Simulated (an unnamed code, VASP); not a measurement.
# Ta2O5 in two plane-wave programs, part 2 of 2

One calculation is typed for both programs; each brings its own data sets. How far apart do they land? The cell is taken from a series of runs on this material, whose earlier steps may have relaxed, scaled, displaced or heated it; both programs get it as it stands.

VASP 6.6.1 and the unnamed code.

So far. Step 2 (VASP: single point, HSE06): The run ends at a pressure of 2.48 GPa, with forces up to 0.13 eV/Å.

**3. The unnamed code: single point, HSE06**

Level of this step: the unnamed code beside VASP: Kohn-Sham DFT, plane waves, HSE06 (unnamed code).

The unnamed code runs on its PAW soft_1 files.

The same cell, functional and mesh now go to the unnamed code, which takes its cutoff from its data sets.

input.yaml reads:

```yaml
crystal:
  lattice:
    - [5.998265, 0.0, 0.0]
    - [0.0, 10.407003, 0.0]
    - [0.0, 0.0, 3.681883]
  atoms:
    - { symbol: Ta, position: [0.1954846875, 0.8571782369, 0.5] }
    - { symbol: Ta, position: [0.8045153125, 0.1428217631, 0.5] }
    - { symbol: Ta, position: [0.6954846875, 0.6428217631, 0.5] }
    - { symbol: Ta, position: [0.3045153125, 0.3571782369, 0.5] }
    - { symbol: O, position: [0.2633727839, 0.8910652285, 0.0] }
    - { symbol: O, position: [0.7366272161, 0.1089347715, 0.0] }
    - { symbol: O, position: [0.7633727839, 0.6089347715, 0.0] }
    - { symbol: O, position: [0.2366272161, 0.3910652285, 0.0] }
    - { symbol: O, position: [0.5006906004, 0.7755618602, 0.5] }
    - { symbol: O, position: [0.4993093996, 0.2244381398, 0.5] }
    - { symbol: O, position: [0.0006906004, 0.7244381398, 0.5] }
    - { symbol: O, position: [0.9993093996, 0.2755618602, 0.5] }
    - { symbol: O, position: [0.0, 0.0, 0.5] }
    - { symbol: O, position: [0.5, 0.5, 0.5] }
kpoints:
  mp_grid: { grid: [2, 2, 4] }
  band_path:
    path:
      - [0.0, 0.0, 0.0]
      - [0.5, 0.0, 0.0]
      - [0.5, 0.5, 0.0]
      - [0.0, 0.5, 0.0]
      - [0.0, 0.0, 0.5]
      - [0.5, 0.0, 0.5]
      - [0.5, 0.5, 0.5]
      - [0.0, 0.5, 0.5]
      - [0.1, 0.0, 0.5]
    npoints: 1
hamiltonian:
  xc: hse06
  pseudopotentials: { kind: paw, paw: { folder: soft_1 } }
scf:
  occupations: { method: fixed }
  n_extra_bands: 8
output:
  eigenvalues: true
  write_density: true
  write_potential: true
  elf: true
  volumetric_format: npy
```

The run is started by

```bash
> dft run input.yaml --threads 2 --pin off --max-ram 92160MiB --backend cuda --events-out ev --progress --plain --runs-dir out --devices 1 --max-vram 13GiB
```

Numbers of over 12 decimals in the logs are rounded to 6 here.

The log of the run:

```text
scf.n_extra_bands = 8 over 56 filled bands (N_el = 112.0): the run solves 64 bands
GPUs: using 1 of 1 available (devices: 1).
Engine: dft, x86_64-unknown-linux-gnu
Pseudopotentials: kind: paw
Pseudopotential: Ta, paw, valence charge 13, recommended cutoff 420 eV (normal), soft_1/Ta.paw
Pseudopotential: O, paw, valence charge 6, recommended cutoff 420 eV (normal), soft_1/O.paw
Functional definition: HSE06
  parameter a = 0.25
  parameter omega = 0.11/bohr
  exchange = pbe_x - a*pbe_x_sr(omega) + a*exact_x_sr(omega)
  correlation = pbe_c
davidson cushion auto → on  (no smearing: the cushion is to keep the highest requested band from converging to the state above it; pin scf.eigensolver.cushion to override)
device memory: the entry about to start is reckoned to put 2.8 GiB on a device that reports 41.4 GiB free (of which the cap on the GPU budget leaves the run 13.0 GiB)
GPU FFT provider: cuFFT
GPU libraries: cuBLAS 13.8.2, cuFFT 12.4.0, cuSOLVER 12.3.4
Crystal: 14 atoms, lattice volume = 229.838 Å³
Basis set: ecut = 420 eV, 4503 PW (Γ)
Bands: 64, of which v1, the nominal top of the filled ones, is band 56 counted from 1 (55 counted from 0)
Symmetry: 8 space group operations
Space group: Pbam (ITA 55), of the structure as read, at distance tolerance 6.1e-5 Å
k-points: 12 of 16
Non-local potential: Ta, projectors of the file, l = 0: 3, l = 1: 2, l = 2: 2, l = 3: 1
Non-local potential: O, projectors of the file, l = 0: 2, l = 1: 2, l = 2: 1
PAW form: soft (Blöchl's): semilocal exchange-correlation on the pseudo side does not see the compensation charge
PAW frozen core: Ta, regenerated for the run's functional, and the local potential with it (the file was generated under x = pbe(κ = 0.804, μ = 0.219515), c = pbe(β = 0.066725))
PAW frozen core: O, regenerated for the run's functional, and the local potential with it (the file was generated under x = pbe(κ = 0.804, μ = 0.219515), c = pbe(β = 0.066725))
PAW one-centre angular grid: Ta, 590 points (default); XC on 64 Gauss nodes
PAW one-centre angular grid: O, 110 points (default); XC on 96 Gauss nodes
Initial density: superposition of atomic densities (chi_scale 0.1, normalization cell, long waves kept (reshape's long-wave potential 0.02 eV rms))
Initial wavefunctions: pseudopotential atomic-orbital guess
GPU buffer pool allocated for 81000 grid points (all kernels)
GPU transforms: local potential and band sums: pruned to the plane-wave sphere, on 45×72×25
Functional: x = pbe(κ = 0.804, μ = 0.219515), c = pbe(β = 0.066725), warm-up for x = pbe(κ = 0.804, μ = 0.219515) + 0.25 (exact − pbe) at short range (hse, ω = 0.207870 Å⁻¹), c = pbe(β = 0.066725); HSE06 as pw.x's `hse` composes it (authors' and Libxc's form: `xc: wpbeh`)
SCF iter   1: F=—  HF=-45423.931491 eV  |F-HF|=—  |Δ(HF+E_count)|=         —  Δρ=7.28e-2  dr2=1.25e1  ethr=1.00e-1  ⟨swp⟩=3.9  Hψ=2492  notcnv=0
preconditioner: auto → none  [insulator: Δε(μ)=3.560 eV  Ē_g=11.445 eV  n_scr=62 (ndim 8)  ℏωp=21.9 eV  f_vac=0.128]
SCF iter   2: F=—  HF=-45422.235284 eV  |F-HF|=—  |Δ(HF+E_count)|=    1.70e0  Δρ=5.84e-2  dr2=5.11e0  ethr=1.11e-2  ⟨swp⟩=4.1  Hψ=2259  notcnv=0
SCF iter   3: F=—  HF=-45421.262026 eV  |F-HF|=—  |Δ(HF+E_count)|=   9.73e-1  Δρ=1.84e-2  dr2=7.05e-1  ethr=4.56e-3  ⟨swp⟩=3.9  Hψ=2053  notcnv=0
SCF iter   4: F=—  HF=-45421.242306 eV  |F-HF|=—  |Δ(HF+E_count)|=   1.97e-2  Δρ=6.95e-3  dr2=8.63e-2  ethr=6.30e-4  ⟨swp⟩=2.6  Hψ=1702  notcnv=0
SCF iter   5: F=—  HF=-45421.260777 eV  |F-HF|=—  |Δ(HF+E_count)|=   1.85e-2  Δρ=3.74e-3  dr2=2.96e-2  ethr=7.71e-5  ⟨swp⟩=3.8  Hψ=2153  notcnv=0
iter 6 solved again at ethr=4.82e-7 eV; its pass at ethr=2.64e-5 eV (dr2=5.40e-4 eV) is discarded
SCF iter   6: F=-45421.255545 eV  HF=-45421.255800 eV  |F-HF|=2.56e-4  |Δ(HF+E_count)|=   4.98e-3  Δρ=7.11e-4  dr2=6.57e-4  ethr=4.82e-7  ⟨swp⟩=4.6  Hψ=4157  notcnv=0
eigensolver tolerance schedule calibrated: the retry pair's looser diagonalisation under-reported the residual by θ = 0.18 (0.10/decade); ethr = c·dr2/N_el runs at the constant in force after the calibration composes with the one it found (an armed cap, an earlier calibration), c = 9.4e-2
SCF 1 stopped early in 6 iterations: F = -45421.255545 eV  dr2 = 6.57e-4
  greatest PAW one-centre occupation: 0.999 electrons in one spin orbital (limit 2), on the Ta atom at site 3 (counted from 0), in its partial waves of l = 0
device memory: the entry about to start is reckoned to put 3.7 GiB (of the 3.8 GiB reckoned in all, the device holds 0.1 GiB already) on a device that reports 40.9 GiB free (of which the cap on the GPU budget leaves the run 12.9 GiB)
GPU FFT provider: cuFFT
GPU libraries: cuBLAS 13.8.2, cuFFT 12.4.0, cuSOLVER 12.3.4
Initial density: handed on by an earlier stage of this run
Initial wavefunctions: those handed on with the density
GPU buffer pool allocated for 81000 grid points (all kernels)
GPU transforms: local potential and band sums: pruned to the plane-wave sphere, on 45×72×25
Functional: x = pbe(κ = 0.804, μ = 0.219515) + 0.25 (exact − pbe) at short range (hse, ω = 0.207870 Å⁻¹), c = pbe(β = 0.066725); HSE06 as pw.x's `hse` composes it (authors' and Libxc's form: `xc: wpbeh`)
Exchange kernel: α = 0.2500, screened, ω = 0.2079 Å⁻¹, Wigner–Seitz truncation, v(0) = 1015.9281 eV·Å³, q-mesh 2×2×4, nearest image of the exchange supercell L = 12.00 Å, pair-density grid 30×50×20, without the augmentation charges, whose exchange is taken in its separable form by FFT convolution over the k-point mesh (sized by the pseudopotential files, 45×72×25 at the most), smooth part of the exact exchange by density-matrix convolution in up to 3.59 GiB of GPU memory as planned if the GPU has room (build and FFT work areas not counted)
Frozen-core exchange: fock
SCF iter   1: F=—  HF=-45421.410331 eV  |F-HF|=—  |Δ(HF+E_count)|=         —  Δρ=1.12e-2  dr2=4.44e-1  ethr=5.87e-6  ⟨swp⟩=7.1  Hψ=3896  notcnv=0
preconditioner: auto → none  [insulator: Δε(μ)=4.663 eV  Ē_g=13.201 eV  n_scr=62 (ndim 8)  ℏωp=21.9 eV  f_vac=0.236]
SCF iter   2: F=—  HF=-45421.265332 eV  |F-HF|=—  |Δ(HF+E_count)|=   1.45e-1  Δρ=1.90e-3  dr2=1.39e-2  ethr=5.87e-6  ⟨swp⟩=4.9  Hψ=3153  notcnv=0
SCF iter   3: F=—  HF=-45421.328106 eV  |F-HF|=—  |Δ(HF+E_count)|=   6.28e-2  Δρ=1.93e-3  dr2=1.04e-2  ethr=5.63e-6  ⟨swp⟩=4.0  Hψ=2530  notcnv=0
SCF iter   4: F=—  HF=-45421.324948 eV  |F-HF|=—  |Δ(HF+E_count)|=   3.16e-3  Δρ=3.73e-4  dr2=2.46e-4  ethr=5.63e-6  ⟨swp⟩=3.7  Hψ=2099  notcnv=0
SCF iter   5: F=—  HF=-45421.325960 eV  |F-HF|=—  |Δ(HF+E_count)|=   1.01e-3  Δρ=3.27e-4  dr2=1.80e-4  ethr=1.50e-7  ⟨swp⟩=4.8  Hψ=2693  notcnv=0
SCF iter   6: F=-45421.325908 eV  HF=-45421.325919 eV  |F-HF|=1.09e-5  |Δ(HF+E_count)|=   4.16e-5  Δρ=7.39e-5  dr2=1.43e-5  ethr=1.50e-7  ⟨swp⟩=3.7  Hψ=2143  notcnv=0
SCF 2 stopped early in 6 iterations: F = -45421.325908 eV  dr2 = 1.43e-5
  greatest PAW one-centre occupation: 1.001 electrons in one spin orbital (limit 2), on the Ta atom at site 3 (counted from 0), in its partial waves of l = 0
hybrid outer 1: dexx = +7.169e-2 eV, tail = 1.41e-4 eV
GPU FFT provider: cuFFT
GPU libraries: cuBLAS 13.8.2, cuFFT 12.4.0, cuSOLVER 12.3.4
GPU buffer pool allocated for 81000 grid points (all kernels)
GPU transforms: local potential and band sums: pruned to the plane-wave sphere, on 45×72×25
Exchange kernel: α = 0.2500, screened, ω = 0.2079 Å⁻¹, Wigner–Seitz truncation, v(0) = 1015.9281 eV·Å³, q-mesh 2×2×4, nearest image of the exchange supercell L = 12.00 Å, pair-density grid 30×50×20, without the augmentation charges, whose exchange is taken in its separable form by FFT convolution over the k-point mesh (sized by the pseudopotential files, 45×72×25 at the most), smooth part of the exact exchange by density-matrix convolution in up to 3.59 GiB of GPU memory as planned if the GPU has room (build and FFT work areas not counted)
Frozen-core exchange: fock
SCF iter   1: F=—  HF=-45421.326003 eV  |F-HF|=—  |Δ(HF+E_count)|=         —  Δρ=7.49e-5  dr2=5.97e-6  ethr=6.27e-7  ⟨swp⟩=4.0  Hψ=1820  notcnv=0
preconditioner: auto → none  [insulator: Δε(μ)=4.353 eV  Ē_g=12.983 eV  n_scr=62 (ndim 8)  ℏωp=21.9 eV  f_vac=0.242]
SCF iter   2: F=—  HF=-45421.326003 eV  |F-HF|=—  |Δ(HF+E_count)|=   6.39e-8  Δρ=3.63e-5  dr2=1.43e-6  ethr=4.53e-9  ⟨swp⟩=4.8  Hψ=2701  notcnv=0
SCF iter   3: F=—  HF=-45421.326006 eV  |F-HF|=—  |Δ(HF+E_count)|=   3.32e-6  Δρ=1.87e-5  dr2=8.44e-7  ethr=9.46e-10  ⟨swp⟩=6.1  Hψ=2432  notcnv=0  defer=2
SCF iter   4: F=—  HF=-45421.326006 eV  |F-HF|=—  |Δ(HF+E_count)|=   2.20e-7  Δρ=6.49e-6  dr2=1.13e-7  ethr=7.37e-10  ⟨swp⟩=3.2  Hψ=2004  notcnv=0
iter 5 solved again at ethr=2.43e-12 eV; its pass at ethr=8.38e-11 eV (dr2=2.73e-9 eV) is discarded
SCF iter   5: F=-45421.326006 eV  HF=-45421.326006 eV  |F-HF|=1.75e-9  |Δ(HF+E_count)|=   2.35e-8  Δρ=1.32e-6  dr2=7.86e-9  ethr=2.43e-12  ⟨swp⟩=3.0  Hψ=3917  notcnv=0
SCF 3 converged in 5 iterations: F = -45421.326006 eV  dr2 = 7.86e-9
hybrid outer 2: dexx = +4.513e-6 eV, tail = 5.45e-8 eV, Δε = 1.57e-3 eV (about 3.23e-5 eV left of the loop's levels)
device memory: the entry about to start is reckoned to put 1.5 GiB on a device that reports 43.4 GiB free (of which the cap on the GPU budget leaves the run 13.0 GiB)
NSCF: frozen V_eff on 9 k-points
hybrid SCF converged: 2 outer / 11 inner (+6 warm-up), last move |dexx| = 4.51e-6 eV, tail = 5.45e-8 eV
Stability not checked: this state was not tested for a lower state beside it, because the functional holds exact exchange (a hybrid, or Hartree-Fock), whose exchange loop this test does not read (fock_operator; see scf.lower_state_search)
Free energy (F): -45421.326006 eV
Frozen-core exchange: fock
Harris-Foulkes:  -45421.326006 eV  (|F-HF|=1.75e-9)
Internal energy: -45421.326006 eV  (E = F + TS)
E sigma→0 (E₀):  -45421.326006 eV
Fermi energy:    3.856477 eV
--- Per-component energies (eV) ---
  E_band       = -1546.614120
  E_kinetic    = 3238.921889
  E_local      = -9851.522944  (includes V_loc(G=0)·N_el)
  E_nonlocal   = 487.337501
  E_hartree    = 3745.357673
  E_xc         = -1582.561011
  E_vxc        = -1454.631284  (∫ρ·V_xc dr)
  E_exx        = -338.461171  (= α·E_x^exact, valence–valence)
  E_paw        = -34918.853597  (= ΣΔE_a)
  E_vpaw       = -780.519954  (= ΣTr[D̂ρ^β])
  E_aug_tail   = 0.008062  (compensation charges beyond the density's cutoff)
  E_ewald      = -6187.871505
  E_core_change = -13.680902  (= ΣΔE_core)
  E_smearing   = -0.000000  (= −TS)
  E_closure    = -0.000000  (closes the sum)
  Σ components = -45421.326006   (vs F -45421.326006, Δ=-7.28e-12)
--- Band table (eV; the first three rows and the last of 12) ---
  k-point 0: bands = [... 52 lower, 2.6504, 2.8844, 2.9677, 3.0188, 8.2093, 8.7204, 8.7785, 9.4306, ... 4 higher]
  k-point 1: bands = [... 52 lower, 2.8586, 2.8633, 3.4086, 3.4942, 8.7289, 9.1527, 9.3610, 9.3898, ... 4 higher]
  k-point 2: bands = [... 52 lower, 2.8697, 3.1153, 3.7729, 3.8565, 8.5652, 9.0373, 9.7576, 10.1909, ... 4 higher]
  k-point 11: bands = [... 52 lower, 2.8724, 2.8724, 3.8263, 3.8263, 9.8619, 9.8619, 10.4732, 10.4732, ... 4 higher]
```

Run time: 61 s. Hardware: 1 × NVIDIA H100 80GB HBM3 (shared by up to 6 runs) with 2 threads of AMD EPYC 7R13 (Zen 3), shared host; peak memory 1.5 GiB.

**4. Comparison**

Known differences besides the potentials themselves: exact exchange at q = 0 is treated differently, which shows on coarse meshes; VASP keeps PBE cores, the unnamed code makes them for the functional; fixed occupations in the unnamed code, narrow Gaussian smearing in VASP; the data sets hold 112 valence electrons in the unnamed code (on its PAW soft_1 files) and 104 in VASP; the cutoff is 420 eV in the unnamed code and 520 eV in VASP; VASP takes a coarser grid for exact exchange (PRECFOCK = Fast). Total energies have different zeros and are not compared.

Compared:

```tsv
quantity	unnamed code	VASP	difference
gap on the k mesh (eV)	4.353	4.252	+0.101
```

A gap on the mesh is an upper bound, since the band edges may lie between its points; neither run holds spin-orbit coupling, which can move the band edges of a compound of Ta.

**5. Results**

```
difference in gap on the k mesh (single point, HSE06) : 0.10 eV
```

**Reading.** The difference in gap on the k mesh is 0.10 eV (single point, HSE06), beyond the 0.08 eV picked in this series as the mark of a large difference. The data sets hold unlike numbers of valence electrons (112 in the unnamed code and 104 in VASP), so part of the differences may come from the potentials. What causes the difference of the single point, HSE06 pair stays open here. Such differences can come from data sets, numerical settings and the points named under the comparisons, not from the functional's error against experiment.

[Lines on the potential files, build, host, timing and source positions are cut from VASP's logs without a mark.]

[Logs are printed without paths, hosts, clocks, repeated set-up lines and the standing remarks that a program may print on its own settings, such as how far it seeks lower states.]

[Hosts, paths, dates, database ids (printed as entryN), source tags and the programs' standing remarks are cut or masked in the printed files.]

[VASP runs that did not converge can be left out without a line of their own.]
